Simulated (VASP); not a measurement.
# LiMg (R-3m) in VASP: further runs

The runs below take LiMg through single point, relaxation of cell and atoms, with PBEsol.

Program: VASP 6.6.1. These are calculated values, not measurements. Logs are shortened: lines on timing, memory, paths and dates and some standing lists are left out, and cuts for length are marked.

## 1. The cell of the first run

The structure is trigonal, space group R-3m (No. 166). Conventional cell: a = 3.096 Å, b = 3.096 Å, c = 15.029 Å, α = 90.00°, β = 90.00°, γ = 120.00°. Li (site symmetry -3m) has 6 Mg at 3.08 Å and 6 Li at 3.10 Å within 4.1 Å. Mg (site symmetry -3m) has 6 Li at 3.08 Å and 6 Mg at 3.10 Å within 4.1 Å.

## 2. Single point, PBEsol

INCAR

```
PREC = Accurate
ENCUT = 520
EDIFF = 1E-7
ISMEAR = 0
SIGMA = 0.02
LREAL = F
LASPH = T
NELM = 100
ALGO = Normal
ISIF = 2
LWAVE = F
LCHARG = F
GGA = PS
NBANDS = 10
```

KPOINTS

```
regular mesh
0
Gamma
  7 7 7
```

POSCAR

```
LiMg
1.0
    1.5478923591      0.8936760702      5.0097963431
   -1.5478923591      0.8936760702      5.0097963431
    0.0000000000     -1.7873521405      5.0097963431
Li Mg
1 1
Direct
    0.0000000000      0.0000000000      0.0000000000
    0.5000000000      0.5000000000      0.5000000000
```

Potentials or basis: VASP PAW PBE potentials, release 64 (Li_sv, Mg).

Command:

```bash
cat potpaw_PBE.64/Li_sv/POTCAR potpaw_PBE.64/Mg/POTCAR > POTCAR
mpirun -np 1 vasp_std > vasp.out
```

OUTCAR:

```text
PREC = Accurate
   ENCUT = 520
   EDIFF = 1E-7
   ISMEAR = 0
   LREAL = F
   LASPH = T
   NELM = 100
   ISIF = 2
   GGA = PS

 ion  position               nearest neighbor table
   1  0.000  0.000  0.000-   2 3.08   2 3.08   2 3.08   2 3.08   2 3.08   2 3.08
   2  0.500  0.500  0.500-   1 3.08   1 3.08   1 3.08   1 3.08   1 3.08   1 3.08

  LATTYP: Found a trigonal (rhomboedric) cell.
 ALAT       =     5.3190870526
 COS(alpha) =     0.8306296783

  Lattice vectors:

 A1 = (   1.5478923591,   0.8936760702,   5.0097963431)
 A2 = (  -1.5478923591,   0.8936760702,   5.0097963431)
 A3 = (   0.0000000000,  -1.7873521405,   5.0097963431)

Analysis of symmetry for initial positions (statically):
=====================================================================
 Subroutine PRICEL returns:
 Original cell was already a primitive cell.

 Routine SETGRP: Setting up the symmetry group for a
 trigonal (rhombohedral) supercell.

 Subroutine GETGRP returns: Found 12 space group operations
 (whereof 12 operations were pure point group operations)
 out of a pool of 12 trial point group operations.

The static configuration has the point symmetry D_3d.

Analysis of symmetry for dynamics (positions and initial velocities):
=====================================================================
 Subroutine PRICEL returns:
 Original cell was already a primitive cell.

 Routine SETGRP: Setting up the symmetry group for a
 trigonal (rhombohedral) supercell.

 Subroutine GETGRP returns: Found 12 space group operations
 (whereof 12 operations were pure point group operations)
 out of a pool of 12 trial point group operations.

The dynamic configuration has the point symmetry D_3d.

 Subroutine INISYM returns: Found 12 space group operations
 (whereof 12 operations are pure point group operations),
 and found     1 'primitive' translations

----------------------------------------------------------------------------------------

                                     Primitive cell

  volume of cell :      41.5807

  direct lattice vectors                    reciprocal lattice vectors
     1.547892359  0.893676070  5.009796343     0.323019877  0.186495613  0.066536304
    -1.547892359  0.893676070  5.009796343    -0.323019877  0.186495613  0.066536304
     0.000000000 -1.787352140  5.009796343     0.000000000 -0.372991226  0.066536304

  length of vectors
     5.319087053  5.319087053  5.319087053     0.378879314  0.378879314  0.378879314

  position of ions in fractional coordinates (direct lattice)
     0.000000000  0.000000000  0.000000000
     0.500000000  0.500000000  0.500000000

  ion indices of the primitive-cell ions
   primitive index   ion index
                 1           1
                 2           2

----------------------------------------------------------------------------------------

 KPOINTS: regular mesh

Automatic generation of k-mesh.
 Grid dimensions read from file:
 generate k-points for:    7    7    7

 Generating k-lattice:

  Cartesian coordinates                     Fractional coordinates (reciprocal lattice)
     0.046145697  0.026642230  0.009505186     0.142857143 -0.000000000  0.000000000
    -0.046145697  0.026642230  0.009505186    -0.000000000  0.142857143  0.000000000
     0.000000000 -0.053284461  0.009505186     0.000000000  0.000000000  0.142857143

  Length of vectors
     0.054125616  0.054125616  0.054125616

  Shift w.r.t. Gamma in fractional coordinates (k-lattice)
     0.000000000  0.000000000  0.000000000

 Subroutine IBZKPT returns following result:
 ===========================================

 Found     44 irreducible k-points:

 Following reciprocal coordinates:
            Coordinates               Weight
  0.000000  0.000000  0.000000      1.000000
  0.142857  0.000000  0.000000      6.000000
  0.285714  0.000000  0.000000      6.000000
  0.428571  0.000000  0.000000      6.000000
  0.142857  0.142857  0.000000      6.000000
  0.285714  0.142857  0.000000     12.000000
[... 16 lines left out ...]
  0.285714  0.285714  0.142857      6.000000
  0.428571  0.285714  0.142857     12.000000
 [... further k-points ...]
   k-points           NKPTS =     44   k-points in BZ     NKDIM =     44   number of bands    NBANDS=     10
   number of dos      NEDOS =    301   number of ions     NIONS =      2
   total plane-waves  NPLWV =  64000
   dimension x,y,z NGX =    40 NGY =   40 NGZ =   40
   dimension x,y,z NGXF=    80 NGYF=   80 NGZF=   80
   ions per type =               1   1
   NGX,Y,Z   is equivalent  to a cutoff of  12.50, 12.50, 12.50 a.u.
   NGXF,Y,Z  is equivalent  to a cutoff of  25.00, 25.00, 25.00 a.u.
 SYSTEM =  unknown system
   PREC   = accura    normal or accurate (medium, high low for compatibility)
   ISTART =      0    job   : 0-new  1-cont  2-samecut
   ICHARG =      2    charge: 1-file 2-atom 10-const
   ISPIN  =      1    spin polarized calculation?
   LNONCOLLINEAR =      F non collinear calculations
   LSORBIT =      F    spin-orbit coupling
   LASPH  =      T    aspherical Exc in radial PAW
   ENCUT  =  520.0 eV  38.22 Ry    6.18 a.u.   9.89  9.89  9.89*2*pi/ulx,y,z
   NELM   =    100;   NELMIN=  2; NELMDL= -5     # of ELM steps
   EDIFF  = 0.1E-06   stopping-criterion for ELM
   LREAL  =      F    real-space projection
   EDIFFG = 0.1E-05   stopping-criterion for IOM
   NSW    =      0    number of steps for IOM
   IBRION =     -1    ionic relax: 0-MD 1-quasi-New 2-CG
   NFREE  =      0    steps in history (QN), initial steepest desc. (CG)
   ISIF   =      2    stress and relaxation
   ISYM   =      2    0-nonsym 1-usesym 2-fastsym
   POTIM  = 0.5000    time-step for ionic-motion
   TEBEG  =    0.0;   TEEND  =   0.0 temperature during run
   PSTRESS=    0.0 pullay stress
   NELECT =       5.0000    total number of electrons
   NUPDOWN=      -1.0000    fix difference up-down
   EMIN   =  10.00;   EMAX   =-10.00  energy-range for DOS
   EFERMI =   0.00;   METHOD = LEGACY
   ISMEAR =     0;   SIGMA  =   0.02  broadening in eV -4-tet -1-fermi 0-gaus
   EFERMI_NEDOS =   21; number of points for ismear=-14 and -15
   IALGO  =     38    algorithm
   IMIX   =      4    mixing-type and parameters
     AMIX     =   0.40;   BMIX     =  1.00
     AMIX_MAG =   1.60;   BMIX_MAG =  1.00
  volume/ion in A,a.u.               =      20.79       140.30
  Fermi-wavevector in a.u.,A,eV,Ry     =   0.808042  1.526979  8.883684  0.652932
  Thomas-Fermi vector in A             =   1.916774
   LORBIT       =      0    0 simple, 1 ext, 2 COOP (PROOUT), +10 PAW based schemes
   GGA     = PS    functional components
   LHFCALC =     F    Hartree Fock is set to
   AEXX    =    0.0000 exact exchange contribution
   IVDW    =     0    specifies the selected vdW correction
   LEPSILON=     F    determine dielectric tensor
   LRPA    =     F    only Hartree local field effects (RPA)
 non-spin polarized calculation
 Gauss-broadening in eV      SIGMA  =   0.02
  energy-cutoff  :      520.00
  volume of cell :       41.58
 maximum number of plane-waves:      1130
   NGX = 19   NGY = 19   NGZ = 19

 number of electron       5.0000004 magnetization

 Free energy of the ion-electron system (eV)
  ---------------------------------------------------
  ext. energy  EPLUGINS =         0.00000000
  ---------------------------------------------------
  free energy    TOTEN  =        -3.75982301 eV

  energy without entropy =       -3.75949443  energy(sigma->0) =       -3.75965872

 E-fermi :   1.5730     XC(G=0):  -7.9525

 val. band max:        1.4810524165   @ k =  -0.4286   0.2857   0.1429
 cond. band min:       1.5881595706   @ k =  -0.4286  -0.4286   0.1429
 fundamental gap:      0.1071071542
 Fermi energy:         1.5729510446

 k-point     1 :       0.0000    0.0000    0.0000
  band No.  band energies     occupation
      1     -43.9861      2.00000
      2      -4.0361      2.00000
      3       0.8951      2.00000
      4       2.9424      0.00000
      5      14.2334      0.00000
      6      14.2334      0.00000
      7      14.6794      0.00000
      8      14.6794      0.00000
      9      16.1823      0.00000
     10      16.8878      0.00000

 k-point     2 :       0.1429    0.0000    0.0000
  band No.  band energies     occupation
      1     -43.9841      2.00000
      2      -3.6251      2.00000
      3       1.1957      2.00000
      4       3.3223      0.00000
      5      10.5422      0.00000
      6      12.6151      0.00000
      7      12.6937      0.00000
      8      13.8853      0.00000
      9      14.6163      0.00000
     10      15.7556      0.00000

 k-point     3 :       0.2857    0.0000    0.0000
  band No.  band energies     occupation
      1     -43.9793      2.00000
      2      -2.4033      2.00000
      3       2.0805      0.00000
      4       4.1693      0.00000
      5       6.7818      0.00000
      6       9.1515      0.00000
      7      11.4231      0.00000
      8      12.2438      0.00000
      9      13.0060      0.00000
     10      14.4235      0.00000

 k-point     4 :       0.4286    0.0000    0.0000
  band No.  band energies     occupation
      1     -43.9755      2.00000
      2      -0.4131      2.00000
      3       2.1873      0.00000
      4       3.7112      0.00000
      5       6.0801      0.00000
      6       7.2962      0.00000
      7      10.6180      0.00000
      8      10.8222      0.00000
      9      11.3275      0.00000
     10      12.3554      0.00000
[... 222 lines left out ...]
 k-point    22 :      -0.1429    0.1429    0.1429
  band No.  band energies     occupation
      1     -43.9793      2.00000
      2      -2.4304      2.00000
      3       2.3455      0.00000
      4       4.0041      0.00000
      5       6.7862      0.00000
      6       8.4336      0.00000
      7      10.9010      0.00000
      8      12.9865      0.00000
      9      13.1939      0.00000
     10      15.2813      0.00000

 k-point    23 :       0.2857    0.2857    0.1429
  band No.  band energies     occupation
      1     -43.9841      2.00000
      2      -3.4386      2.00000
      3       0.0209      2.00000
      4       5.1429      0.00000
      5      10.7209      0.00000
      6      11.8903      0.00000
      7      11.9639      0.00000
      8      13.5831      0.00000
      9      14.2580      0.00000
     10      15.9452      0.00000

 k-point    24 :       0.4286    0.2857    0.1429
  band No.  band energies     occupation
      1     -43.9806      2.00000
      2      -2.5470      2.00000
      3       0.4324      2.00000
      4       6.1324      0.00000
      5       8.3394      0.00000
      6       8.9119      0.00000
      7      10.7672      0.00000
      8      12.4750      0.00000
      9      13.8930      0.00000
     10      14.5987      0.00000

 [... further k-points ...]

------------------------ aborting loop because EDIFF is reached ----------------------------------------

  FORCE on cell =-STRESS in cart. coord.  units (eV):
  Direction    XX          YY          ZZ          XY          YZ          ZX
  --------------------------------------------------------------------------------------
  -------------------------------------------------------------------------------------
  Total       -0.0194797     -0.0194797     -0.0081329      0.0000000      0.0000000      0.0000000
  in kB       -0.7505854     -0.7505854     -0.3133735      0.0000000      0.0000000      0.0000000
  external PRESSURE =      -0.6048481 kB  Pullay stress =       0.0000000 kB

 VOLUME and BASIS-vectors are now :
 -----------------------------------------------------------------------------
  energy-cutoff  :      520.00
  volume of cell :       41.58
      direct lattice vectors                 reciprocal lattice vectors
     1.547892359  0.893676070  5.009796343     0.323019877  0.186495613  0.066536304
    -1.547892359  0.893676070  5.009796343    -0.323019877  0.186495613  0.066536304
     0.000000000 -1.787352140  5.009796343     0.000000000 -0.372991226  0.066536304

 POSITION                                       TOTAL-FORCE (eV/Angst)
 -----------------------------------------------------------------------------------
      0.00000      0.00000      0.00000         0.000000      0.000000     -0.000000
      0.00000     -0.00000      7.51469        -0.000000     -0.000000      0.000000
 -----------------------------------------------------------------------------------
    total drift:                               -0.000000     -0.000000     -0.000000

  FREE ENERGIE OF THE ION-ELECTRON SYSTEM (eV)
  ---------------------------------------------------
  free  energy   TOTEN  =        -3.7598230087 eV

  energy  without entropy=       -3.7594944307  energy(sigma->0) =       -3.75965872
```

Run time: 14 s. Hardware: 1 thread of Intel Xeon 6975P-C (Granite Rapids), shared host; peak memory 0.23 GiB.

What came out:

```yaml
Free_energy: -3.7598 eV
Band_gap_on_the_k_mesh: zero (an odd number of electrons rules out a gap without spin polarisation)
```

Caveat: the cutoff is under 1.25 times the usual one of these potentials, so pressure, stress and relaxed cells hold a basis-set (Pulay) error; the PAW data sets were made with another functional, which shifts forces and pressure a little.

## 3. Relaxation of cell and atoms, PBEsol

This run uses another cell than the first one, of 21.03 Å³/atom.

INCAR

```
SYSTEM = LiMg
PREC     = Accurate       ! precision mode
ENCUT    = 600            ! plane-wave cutoff, eV
EDIFF    = 1E-6           ! SCF threshold, eV
ISMEAR   = 0              ! smearing method
SIGMA    = 0.02           ! smearing width, eV
LREAL    = .FALSE.        ! projectors in reciprocal space
LASPH    = .TRUE.         ! aspherical terms in the spheres
NELM     = 60             ! most SCF steps
ALGO     = Normal         ! electronic algorithm
ISIF     = 3              ! what is computed and relaxed
LWAVE    = .FALSE.        ! write WAVECAR
LCHARG   = .FALSE.        ! write CHGCAR
GGA      = PS             ! functional
IBRION   = 2              ! ionic algorithm
NSW      = 80             ! ionic steps
EDIFFG   = -0.03          ! ionic threshold
```

KPOINTS

```
Automatic mesh
0
G
  7 7 7
  0 0 0
```

POSCAR

```
LiMg
1.0
    1.5457510000      0.8924400000      5.0810520000
   -1.5457510000      0.8924400000      5.0810520000
    0.0000000000     -1.7848800000      5.0810520000
Li Mg
1 1
Direct
    0.0000000000      0.0000000000      0.0000000000
    0.5000000000      0.5000000000      0.5000000000
```

Potentials or basis: VASP PAW PBE potentials, release 64 (Li_sv, Mg).

Command:

```bash
cat potpaw_PBE.64/Li_sv/POTCAR potpaw_PBE.64/Mg/POTCAR > POTCAR
mpirun -np 1 vasp_std > vasp.out
```

Run time: 30 s. Hardware: 1 thread of Intel Xeon 6975P-C (Granite Rapids), shared host; peak memory 0.32 GiB.

Results (log left out):

```yaml
Free_energy: -3.7607 eV
Relaxed_volume: 20.77 Å³/atom
Relaxed_cell: a = 5.319 Å, b = 5.319 Å, c = 5.319 Å, α = 33.82°, β = 33.82°, γ = 33.82°
Space_group_after_relaxing_to_0.1_Å: R-3m (No. 166)
Energy_gained_by_relaxing: 1.0 meV/atom
Ionic_steps: 3
Pressure_after_relaxing: -0.1 GPa
Band_gap_on_the_k_mesh: zero (an odd number of electrons rules out a gap without spin polarisation)
```

Step by step:
| step | energy change (eV) | largest force (eV/Å) | pressure (GPa) | volume (Å³) |
| --- | --- | --- | --- | --- |
| 1 | 0.0000 | 0.0000 | -0.31 | 42.06 |
| 2 | -0.0014 | 0.0000 | -0.19 | 41.81 |
| 3 | -0.0021 | 0.0000 | -0.05 | 41.54 |

Final structure:
```yaml
crystal:
  lattice:
    - [1.54702, 0.89317, 5.00993]
    - [-1.54702, 0.89317, 5.00993]
    - [0.00000, -1.78635, 5.00993]
  atoms:
    - { symbol: Li, position: [0.00000, 0.00000, 0.00000] }
    - { symbol: Mg, position: [0.50000, 0.50000, 0.50000] }
```

Levels at points of the mesh, in eV from the Fermi level:
```
           k point  band 1  band 2  band 3  band 4  band 5  band 6
(0.00, 0.00, 0.00)  -45.56   -5.61   -0.68    1.36   12.68   12.68
```

Caveat: the cutoff is under 1.25 times the usual one of these potentials, so pressure, stress and relaxed cells hold a basis-set (Pulay) error; the PAW data sets were made with another functional, which shifts forces and pressure a little.

The gap in the log of VASP goes by the Fermi energy; the results here count the filled bands.